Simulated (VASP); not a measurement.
# SbAs: input slips in a relaxation and what they do

Aim: see how common mistakes in a VASP relaxation show up, on SbAs. The starting structure is a computed structure from the Materials Project. The first relaxation on each setting starts from this cell expanded by 3 % in volume.

Main program and level: VASP 6.6.1; Kohn-Sham DFT with plane waves and PAW; PBEsol.

### 1. Starting point

It takes space group R3m (No. 160, trigonal). Conventional cell: a = 4.065 Å, b = 4.065 Å, c = 11.150 Å, α = 90.00°, β = 90.00°, γ = 120.00°. Nearest to Sb lie 6 As at 2.73 to 3.30 Å. Nearest to As lie 6 Sb at 2.73 to 3.30 Å. Farther neighbours are not listed.

### 2. Reference relaxation

This run starts from the cell of an earlier relaxation, which isn't shown; the restart sets up the plane waves anew.

The input, INCAR:

```
SYSTEM = SbAs
PREC = Accurate
ENCUT = 450
EDIFF = 1E-06
NELM = 100
ISMEAR = 1
SIGMA = 0.15
LREAL = .FALSE.
ALGO = Normal
GGA = PS
NBANDS = 11
LORBIT = 11
LWAVE = .FALSE.
LCHARG = .FALSE.
KPAR = 4
IBRION = 2
NSW = 50
ISIF = 3
EDIFFG = -0.004
```

The input, POSCAR:

```
SbAs
1.0
    2.0305588057      1.1723436731      3.5002471791
   -2.0305588057      1.1723436731      3.5002471791
    0.0000000000     -2.3446873460      3.5002471791
Sb As
1 1
Direct
    0.7656552609      0.7656552609      0.7656552609
    0.2343467391      0.2343467391      0.2343467391
```

The input, KPOINTS:

```
Automatic mesh
0
Gamma
14 14 14
0 0 0
```

The projector-augmented-wave data sets are Sb and As (PBE family, release 64).

On the command line:

```
$ mpirun -np 4 vasp_std
```

Output:

```text
[banner, memory and clock lines left out]
running    4 mpi-ranks, on    1 nodes
 distrk:  each k-point on    1 cores,    4 groups
 distr:  one band on    1 cores,    1 groups

 POSCAR found type information on POSCAR SbAs
 POSCAR found :  2 types and       2 ions
|                                                                             |
|               ----> ADVICE to this user running VASP <----                  |
|                                                                             |
|     You enforced a specific xc type in the INCAR file but a different       |
|     [... a line on the potential file left out ...]
|     I HOPE YOU KNOW WHAT YOU ARE DOING!                                     |
|                                                                             |

 LDA part: xc-table for (Slater+PW92), standard interpolation
 POSCAR, INCAR and KPOINTS ok, starting setup
 FFT: planning ... GRIDC
 FFT: planning ... GRID_SOFT
 FFT: planning ... GRID
 WAVECAR not read
 entering main loop
       N       E                     dE             d eps       ncg     rms          rms(c)
DAV:   1     0.299397302151E+02    0.29940E+02   -0.35662E+03  6336   0.655E+02
DAV:   2    -0.796978291027E+01   -0.37910E+02   -0.36568E+02  8666   0.110E+02
DAV:   3    -0.974816848529E+01   -0.17784E+01   -0.17648E+01  7604   0.267E+01
DAV:   4    -0.976213534809E+01   -0.13967E-01   -0.13963E-01  7255   0.275E+00
DAV:   5    -0.976225321919E+01   -0.11787E-03   -0.11787E-03  7395   0.278E-01    0.310E+00
DAV:   6    -0.969657256340E+01    0.65681E-01   -0.22572E-01  6699   0.164E+00    0.188E+00
DAV:   7    -0.969098164048E+01    0.55909E-02   -0.28739E-02  7440   0.843E-01    0.664E-01
DAV:   8    -0.968957874114E+01    0.14029E-02   -0.34612E-03  6777   0.283E-01    0.814E-02
DAV:   9    -0.968955832006E+01    0.20421E-04   -0.52294E-04  6981   0.121E-01    0.455E-02
DAV:  10    -0.968955902140E+01   -0.70134E-06   -0.25990E-05  7500   0.329E-02    0.214E-02
DAV:  11    -0.968955836868E+01    0.65272E-06   -0.14322E-05  6900   0.156E-02    0.363E-03
DAV:  12    -0.968955816759E+01    0.20109E-06   -0.10326E-06  3714   0.632E-03
   1 F= -.96895582E+01 E0= -.96897661E+01  d E =-.968956E+01
 curvature:   0.00 expect dE= 0.000E+00 dE for cont linesearch  0.000E+00
 trial: gam= 0.00000 g(F)=  0.123E-05 g(S)=  0.356E-06 ort = 0.000E+00 (trialstep = 0.100E+01)
 search vector abs. value=  0.158E-05
 reached required accuracy - stopping structural energy minimisation
```

The job ended after 26 s (4 MPI ranks of AMD EPYC 7R43, shared host; peak memory 1 GiB).

The logs omit lines about the potential files and the build; timing stands in the text.

From OUTCAR (step 2):

```text
ion  position               nearest neighbor table
   1  0.766  0.766  0.766-   2 2.74   2 2.74   2 2.74   2 3.13   2 3.13   2 3.13
   2  0.234  0.234  0.234-   1 2.74   1 2.74   1 2.74   1 3.13   1 3.13   1 3.13

  LATTYP: Found a trigonal (rhomboedric) cell.
 ALAT       =     4.2129905134
 COS(alpha) =     0.5353989618

 Subroutine GETGRP returns: Found  6 space group operations
 (whereof  6 operations were pure point group operations)

The static configuration has the point symmetry C_3v.

 Found    288 irreducible k-points:

   k-points           NKPTS =    288   k-points in BZ     NKDIM =    288   number of bands    NBANDS=     11

   dimension x,y,z NGX =    30 NGY =   30 NGZ =   30
   dimension x,y,z NGXF=    60 NGYF=   60 NGZF=   60

   ENCUT  =  450.0 eV  33.07 Ry    5.75 a.u.   7.29  7.29  7.29*2*pi/ulx,y,z

   NELECT =      10.0000    total number of electrons

 k-points in reciprocal lattice and weights: Automatic mesh
   0.00000000  0.00000000  0.00000000       0.000
   0.07142857  0.00000000  0.00000000       0.002
   0.14285714 -0.00000000 -0.00000000       0.002
   0.21428571  0.00000000  0.00000000       0.002
   0.28571429  0.00000000 -0.00000000       0.002
   0.35714286  0.00000000 -0.00000000       0.002
   0.42857143  0.00000000  0.00000000       0.002
   0.50000000  0.00000000  0.00000000       0.001
   0.07142857  0.07142857  0.00000000       0.002
[...]
-0.42857143  0.50000000  0.42857143       0.002
   0.50000000  0.50000000  0.50000000       0.000

 average (electrostatic) potential at core
       1 -86.2652       2 -48.1534

 E-fermi :   6.6554

 k-point     1 :       0.0000    0.0000    0.0000
  band No.  band energies     occupation
      1      -7.2003      2.00000
      2       1.5552      2.00000
      3       4.5536      2.00000
      4       4.7562      2.00000
      5       4.7562      2.00000
      6       9.1769     -0.00000
      7       9.8600      0.00000
      8       9.8600      0.00000
      9      12.2898      0.00000
     10      12.2898      0.00000
    ...

 k-point     2 :       0.0714    0.0000    0.0000
  band No.  band energies     occupation
      1      -7.1391      2.00000
      2       1.2697      2.00000
      3       4.5757      2.00000
      4       4.7424      2.00000
      5       4.8734      2.00000
      6       9.1315     -0.00000
      7       9.6746      0.00000
      8       9.6920      0.00000
      9      12.0001      0.00000
     10      12.2885      0.00000
    ...

 k-point     3 :       0.1429   -0.0000   -0.0000
  band No.  band energies     occupation
      1      -6.9565      2.00000
      2       0.5676      2.00000
      3       4.5806      2.00000
      4       4.7082      2.00000
      5       5.1572      2.00000
      6       8.9017     -0.00000
      7       9.2146     -0.00000
      8       9.2415     -0.00000
      9      11.7148      0.00000
     10      12.2990      0.00000
    ...

  Total       -0.0026058     -0.0026058      0.0010841     -0.0000000      0.0000000      0.0000000
  in kB       -0.0835091     -0.0835091      0.0347420     -0.0000000      0.0000000      0.0000000
  external PRESSURE =      -0.0440920 kB  Pullay stress =       0.0000000 kB

  energy-cutoff  :      450.00
  volume of cell :       49.99
      direct lattice vectors                 reciprocal lattice vectors
     2.030558806  1.172343673  3.500247179     0.246237636  0.142165365  0.095231370
    -2.030558806  1.172343673  3.500247179    -0.246237636  0.142165365  0.095231370
     0.000000000 -2.344687346  3.500247179     0.000000000 -0.284330731  0.095231370

 POSITION                                       TOTAL-FORCE (eV/Angst)
 -----------------------------------------------------------------------------------
      0.00000      0.00000      8.03995         0.000000      0.000000      0.003568
      0.00000      0.00000      2.46081         0.000000     -0.000000     -0.003568
 -----------------------------------------------------------------------------------
    total drift:                                0.000000     -0.000000     -0.000072

  FREE ENERGIE OF THE ION-ELECTRON SYSTEM (eV)
  ---------------------------------------------------
  free  energy   TOTEN  =        -9.6895581676 eV

  energy  without entropy=       -9.6901819954  energy(sigma->0) =       -9.68976611

 reached required accuracy - stopping structural energy minimisation

 total charge
# of ion       s       p       d       tot
------------------------------------------
    1        1.230   1.095   0.046   2.371
    2        1.292   1.382   0.038   2.713
--------------------------------------------------
tot          2.522   2.477   0.084   5.084

[... 3 further parts left out ...]
```

The PAW data sets were made with PBE, which is usual practice but a small mismatch for other functionals. The run keeps the 6 symmetry operations of its start, so it cannot find a distortion of lower symmetry.

The reference relaxation ends at 24.997 Å³ an atom.

### 3. Relaxation with a k mesh far too coarse

A slip made on purpose: a k mesh far too coarse. Against step 2 the input has a 2×2×2 mesh (also changed: NELM, NCORE and KPAR).

Edit INCAR of step 2 so:

```diff
@@ -4,3 +4,3 @@
 EDIFF = 1E-06
-NELM = 100
+NELM = 60
 ISMEAR = 1
@@ -14,3 +14,3 @@
 LCHARG = .FALSE.
-KPAR = 4
+NCORE = 4
 IBRION = 2
```

The input, POSCAR:

```
SbAs
1.0
    2.0528413133      1.1852084849      3.7533946567
   -2.0528413133      1.1852084849      3.7533946567
    0.0000000000     -2.3704169696      3.7533946567
Sb As
1 1
Direct
    0.7709015900      0.7709015900      0.7709015900
    0.2291004100      0.2291004100      0.2291004100
```

The input, KPOINTS:

```
Automatic mesh
0
Gamma
2 2 2
0 0 0
```

On the command line:

```
$ mpirun -np 4 vasp_std
```

Output:

```text
[banner, memory and clock lines left out]
running    4 mpi-ranks, on    1 nodes
[...]
[... a notice as in an earlier step ...]

 LDA part: xc-table for (Slater+PW92), standard interpolation
 POSCAR, INCAR and KPOINTS ok, starting setup
[...]
entering main loop
       N       E                     dE             d eps       ncg     rms          rms(c)
DAV:   1     0.303751426607E+02    0.30375E+02   -0.36191E+03    88   0.661E+02
DAV:   2    -0.657925837892E+01   -0.36954E+02   -0.34168E+02   116   0.104E+02
DAV:   3    -0.823292841213E+01   -0.16537E+01   -0.16493E+01   103   0.259E+01
DAV:   4    -0.824514589397E+01   -0.12217E-01   -0.12215E-01   103   0.274E+00
[...]
DAV:  11    -0.805779929885E+01   -0.68517E-05   -0.22666E-05   100   0.297E-02    0.890E-03
DAV:  12    -0.805780125151E+01   -0.19527E-05   -0.34621E-06   106   0.102E-02    0.199E-03
DAV:  13    -0.805780139664E+01   -0.14513E-06   -0.53847E-07    53   0.380E-03
   1 F= -.80578014E+01 E0= -.80554535E+01  d E =-.805780E+01
[... from here on, the cycles between the ionic steps are left out ...]
   2 F= -.84697396E+01 E0= -.84654044E+01  d E =-.411938E+00
   3 F= -.85620488E+01 E0= -.85585435E+01  d E =-.504247E+00
   5 F= -.85931264E+01 E0= -.85953520E+01  d E =-.158048E-01
   7 F= -.86045173E+01 E0= -.86050451E+01  d E =-.217545E-02
   9 F= -.86048245E+01 E0= -.86057664E+01  d E =-.219122E-03
  11 F= -.86071563E+01 E0= -.86093995E+01  d E =-.255093E-02
  13 F= -.86073021E+01 E0= -.86093473E+01  d E =-.269676E-02
  15 F= -.86073788E+01 E0= -.86092898E+01  d E =-.640849E-04
  17 F= -.86075785E+01 E0= -.86091509E+01  d E =-.263809E-03
  19 F= -.86077072E+01 E0= -.86093501E+01  d E =-.113442E-03
  21 F= -.86080146E+01 E0= -.86098677E+01  d E =-.420880E-03
  23 F= -.86081134E+01 E0= -.86098884E+01  d E =-.561699E-04
  24 F= -.86081564E+01 E0= -.86099022E+01  d E =-.991486E-04
[...]
reached required accuracy - stopping structural energy minimisation
```

It took 14 s on 4 MPI ranks; peak memory 0.37 GiB; 55 s of CPU time.

From OUTCAR (step 3):

```text
  Total        0.0013708      0.0013708      0.0056689      0.0000000      0.0000000     -0.0000000
  in kB        0.0333142      0.0333142      0.1377726      0.0000000      0.0000000     -0.0000000
  external PRESSURE =       0.0681336 kB  Pullay stress =       0.0000000 kB

 POSITION                                       TOTAL-FORCE (eV/Angst)
 -----------------------------------------------------------------------------------
     -0.00000      0.00000      9.18334        -0.000000      0.000000      0.003645
     -0.00000      0.00000      2.27009         0.000000     -0.000000     -0.003645
 -----------------------------------------------------------------------------------
    total drift:                               -0.000000     -0.000000     -0.000070

  FREE ENERGIE OF THE ION-ELECTRON SYSTEM (eV)
  ---------------------------------------------------
  free  energy   TOTEN  =        -8.6081564136 eV

  energy  without entropy=       -8.6133936997  energy(sigma->0) =       -8.60990218

[... 1 part as in an earlier step ...]

[... 3 further parts left out ...]
[key lines of the parts left out:]
E-fermi :   3.5718
```

Logs of long relaxations may skip ionic steps without a mark.

With a k mesh far too coarse the cell ends at 32.962 Å³ an atom, +31.86 % from the reference.

### 4. Relaxation with too few electronic steps

A slip made on purpose: too few electronic steps. Against step 2 the input has NELM = 4 (also changed: NSW).

Edit INCAR of step 3 so:

```diff
@@ -4,3 +4,3 @@
 EDIFF = 1E-06
-NELM = 60
+NELM = 4
 ISMEAR = 1
@@ -14,5 +14,5 @@
 LCHARG = .FALSE.
-NCORE = 4
+KPAR = 4
 IBRION = 2
-NSW = 50
+NSW = 30
 ISIF = 3
```

POSCAR is that of step 3.

The input, KPOINTS:

```
Automatic mesh
0
Gamma
14 14 14
0 0 0
```

On the command line:

```
$ mpirun -np 4 vasp_std
```

Output:

```text
[banner, memory and clock lines left out]
running    4 mpi-ranks, on    1 nodes
[...]
[... a notice as in an earlier step ...]

 LDA part: xc-table for (Slater+PW92), standard interpolation
 POSCAR, INCAR and KPOINTS ok, starting setup
[...]
entering main loop
       N       E                     dE             d eps       ncg     rms          rms(c)
DAV:   1     0.296048475874E+02    0.29605E+02   -0.35133E+03  6336   0.648E+02
DAV:   2    -0.787837581118E+01   -0.37483E+02   -0.36124E+02  8614   0.107E+02
DAV:   3    -0.969434646813E+01   -0.18160E+01   -0.18058E+01  7642   0.266E+01
DAV:   4    -0.970903854768E+01   -0.14692E-01   -0.14690E-01  7171   0.285E+00
|                                                                             |
|           W    W    AA    RRRRR   N    N  II  N    N   GGGG   !!!           |
|           W    W   A  A   R    R  NN   N  II  NN   N  G    G  !!!           |
|           W    W  A    A  R    R  N N  N  II  N N  N  G       !!!           |
[...]
[... from here on, the cycles between the ionic steps are left out ...]
   2 F= -.96607397E+01 E0= -.96609185E+01  d E =0.482989E-01
[...]
|     The electronic self-consistency was not achieved in the given           |
   3 F= -.96551251E+01 E0= -.96553861E+01  d E =0.539134E-01
   4 F= -.96627801E+01 E0= -.96629877E+01  d E =0.462585E-01
   5 F= -.96729011E+01 E0= -.96732100E+01  d E =-.101211E-01
   6 F= -.96744011E+01 E0= -.96747069E+01  d E =-.116210E-01
   7 F= -.96815487E+01 E0= -.96818299E+01  d E =-.714767E-02
   8 F= -.96878458E+01 E0= -.96880862E+01  d E =-.134447E-01
   9 F= -.96879672E+01 E0= -.96882015E+01  d E =-.135661E-01
  10 F= -.96890978E+01 E0= -.96893382E+01  d E =-.113059E-02
  11 F= -.96896415E+01 E0= -.96898763E+01  d E =-.167427E-02
  12 F= -.96897256E+01 E0= -.96899537E+01  d E =-.840996E-04
  13 F= -.96897931E+01 E0= -.96900056E+01  d E =-.151605E-03
  14 F= -.96897932E+01 E0= -.96900063E+01  d E =-.151712E-03
  15 F= -.96898011E+01 E0= -.96900123E+01  d E =-.791653E-05
  16 F= -.96898029E+01 E0= -.96900095E+01  d E =-.976374E-05
  17 F= -.96898050E+01 E0= -.96900133E+01  d E =-.118698E-04
  18 F= -.96898093E+01 E0= -.96900168E+01  d E =-.424725E-05
  19 F= -.96898152E+01 E0= -.96900207E+01  d E =-.101324E-04
[...]
reached required accuracy - stopping structural energy minimisation
```

Run time: 4.3 min. Hardware: 4 MPI ranks; peak memory 1.2 GiB; 17 min of CPU time.

From OUTCAR (step 4):

```text
  Total       -0.0078297     -0.0078297     -0.0002403      0.0000000      0.0000000      0.0000000
  in kB       -0.2507508     -0.2507508     -0.0076960      0.0000000      0.0000000      0.0000000
  external PRESSURE =      -0.1697326 kB  Pullay stress =       0.0000000 kB

 POSITION                                       TOTAL-FORCE (eV/Angst)
 -----------------------------------------------------------------------------------
      0.00000      0.00000      8.04458        -0.000000     -0.000000     -0.002820
      0.00000      0.00000      2.46090         0.000000      0.000000      0.002820
 -----------------------------------------------------------------------------------
    total drift:                                0.000000      0.000000     -0.000212

  FREE ENERGIE OF THE ION-ELECTRON SYSTEM (eV)
  ---------------------------------------------------
  free  energy   TOTEN  =        -9.6898151655 eV

  energy  without entropy=       -9.6904317487  energy(sigma->0) =       -9.69002069

[... 2 parts as in an earlier step ...]

[... 2 further parts left out ...]
[key lines of the parts left out:]
E-fermi :   6.6493
```

With too few electronic steps the cell ends at 25.014 Å³ an atom, +0.07 % from the reference.

### 5. Relaxation with a cutoff far too low

A slip made on purpose: a cutoff far too low. Against step 2 the input has PREC = Normal and ENCUT = 110 (also changed: NELM).

The input, INCAR:

```
SYSTEM = SbAs
PREC = Normal
ENCUT = 110
EDIFF = 1E-06
NELM = 60
ISMEAR = 1
SIGMA = 0.15
LREAL = .FALSE.
ALGO = Normal
GGA = PS
NBANDS = 11
LORBIT = 11
LWAVE = .FALSE.
LCHARG = .FALSE.
KPAR = 4
IBRION = 2
NSW = 50
ISIF = 3
EDIFFG = -0.004
```

POSCAR is that of step 4.

KPOINTS is that of step 4.

On the command line:

```
$ mpirun -np 4 vasp_std
```

Output:

```text
[... set-up lines as in an earlier step ...]
 entering main loop
       N       E                     dE             d eps       ncg     rms          rms(c)
DAV:   1     0.286528624534E+01    0.28653E+01   -0.16175E+03  6885   0.207E+02
DAV:   2    -0.940789265385E+01   -0.12273E+02   -0.11910E+02  8140   0.586E+01
DAV:   3    -0.969806695716E+01   -0.29017E+00   -0.28944E+00  7486   0.864E+00
DAV:   4    -0.969870534954E+01   -0.63839E-03   -0.63836E-03  7091   0.463E-01
[...]
DAV:   8    -0.964165903150E+01    0.10017E-02   -0.22264E-03  6744   0.198E-01    0.461E-02
DAV:   9    -0.964166314083E+01   -0.41093E-05   -0.24234E-04  7170   0.834E-02    0.478E-02
DAV:  10    -0.964166256912E+01    0.57171E-06   -0.78406E-06  7415   0.152E-02
   1 F= -.96416626E+01 E0= -.96417609E+01  d E =-.964166E+01
[... from here on, the cycles between the ionic steps are left out ...]
   2 F= -.96918545E+01 E0= -.96920058E+01  d E =-.501919E-01
   3 F= -.97180122E+01 E0= -.97181893E+01  d E =-.763496E-01
   4 F= -.97507594E+01 E0= -.97510009E+01  d E =-.327472E-01
   5 F= -.97710848E+01 E0= -.97712195E+01  d E =-.530726E-01
   6 F= -.97738188E+01 E0= -.97739619E+01  d E =-.558066E-01
   7 F= -.97732967E+01 E0= -.97734755E+01  d E =0.522098E-03
   8 F= -.97765888E+01 E0= -.97767397E+01  d E =-.276996E-02
   9 F= -.97774237E+01 E0= -.97775877E+01  d E =-.834897E-03
  10 F= -.97775542E+01 E0= -.97777304E+01  d E =-.965416E-03
  11 F= -.97775543E+01 E0= -.97777310E+01  d E =-.965496E-03
  12 F= -.97775598E+01 E0= -.97777334E+01  d E =-.553820E-05
  13 F= -.97775603E+01 E0= -.97777345E+01  d E =-.599769E-05
  14 F= -.97775600E+01 E0= -.97777348E+01  d E =-.575451E-05
  15 F= -.97775647E+01 E0= -.97777375E+01  d E =-.465311E-05
 trial-energy change:   -0.000005  1 .order   -0.000005   -0.000007   -0.000003
 step:   1.6645(harm=  1.6645)  dis= 0.00092  next Energy=    -9.777566 (dE=-0.585E-05)
 reached required accuracy - stopping structural energy minimisation
```

Wall time 23 s (4 MPI ranks); peak memory 0.36 GiB.

(Part 1 of 2 ends here.)

[Lines on the potential files, build, host, timing and source positions are cut from VASP's logs without a mark.]

[Logs are printed without paths, hosts, clocks, repeated set-up lines and the standing remarks that a program may print on its own settings, such as how far it seeks lower states.]

[Hosts, paths, dates, database ids (printed as entryN), source tags and the programs' standing remarks are cut or masked in the printed files.]
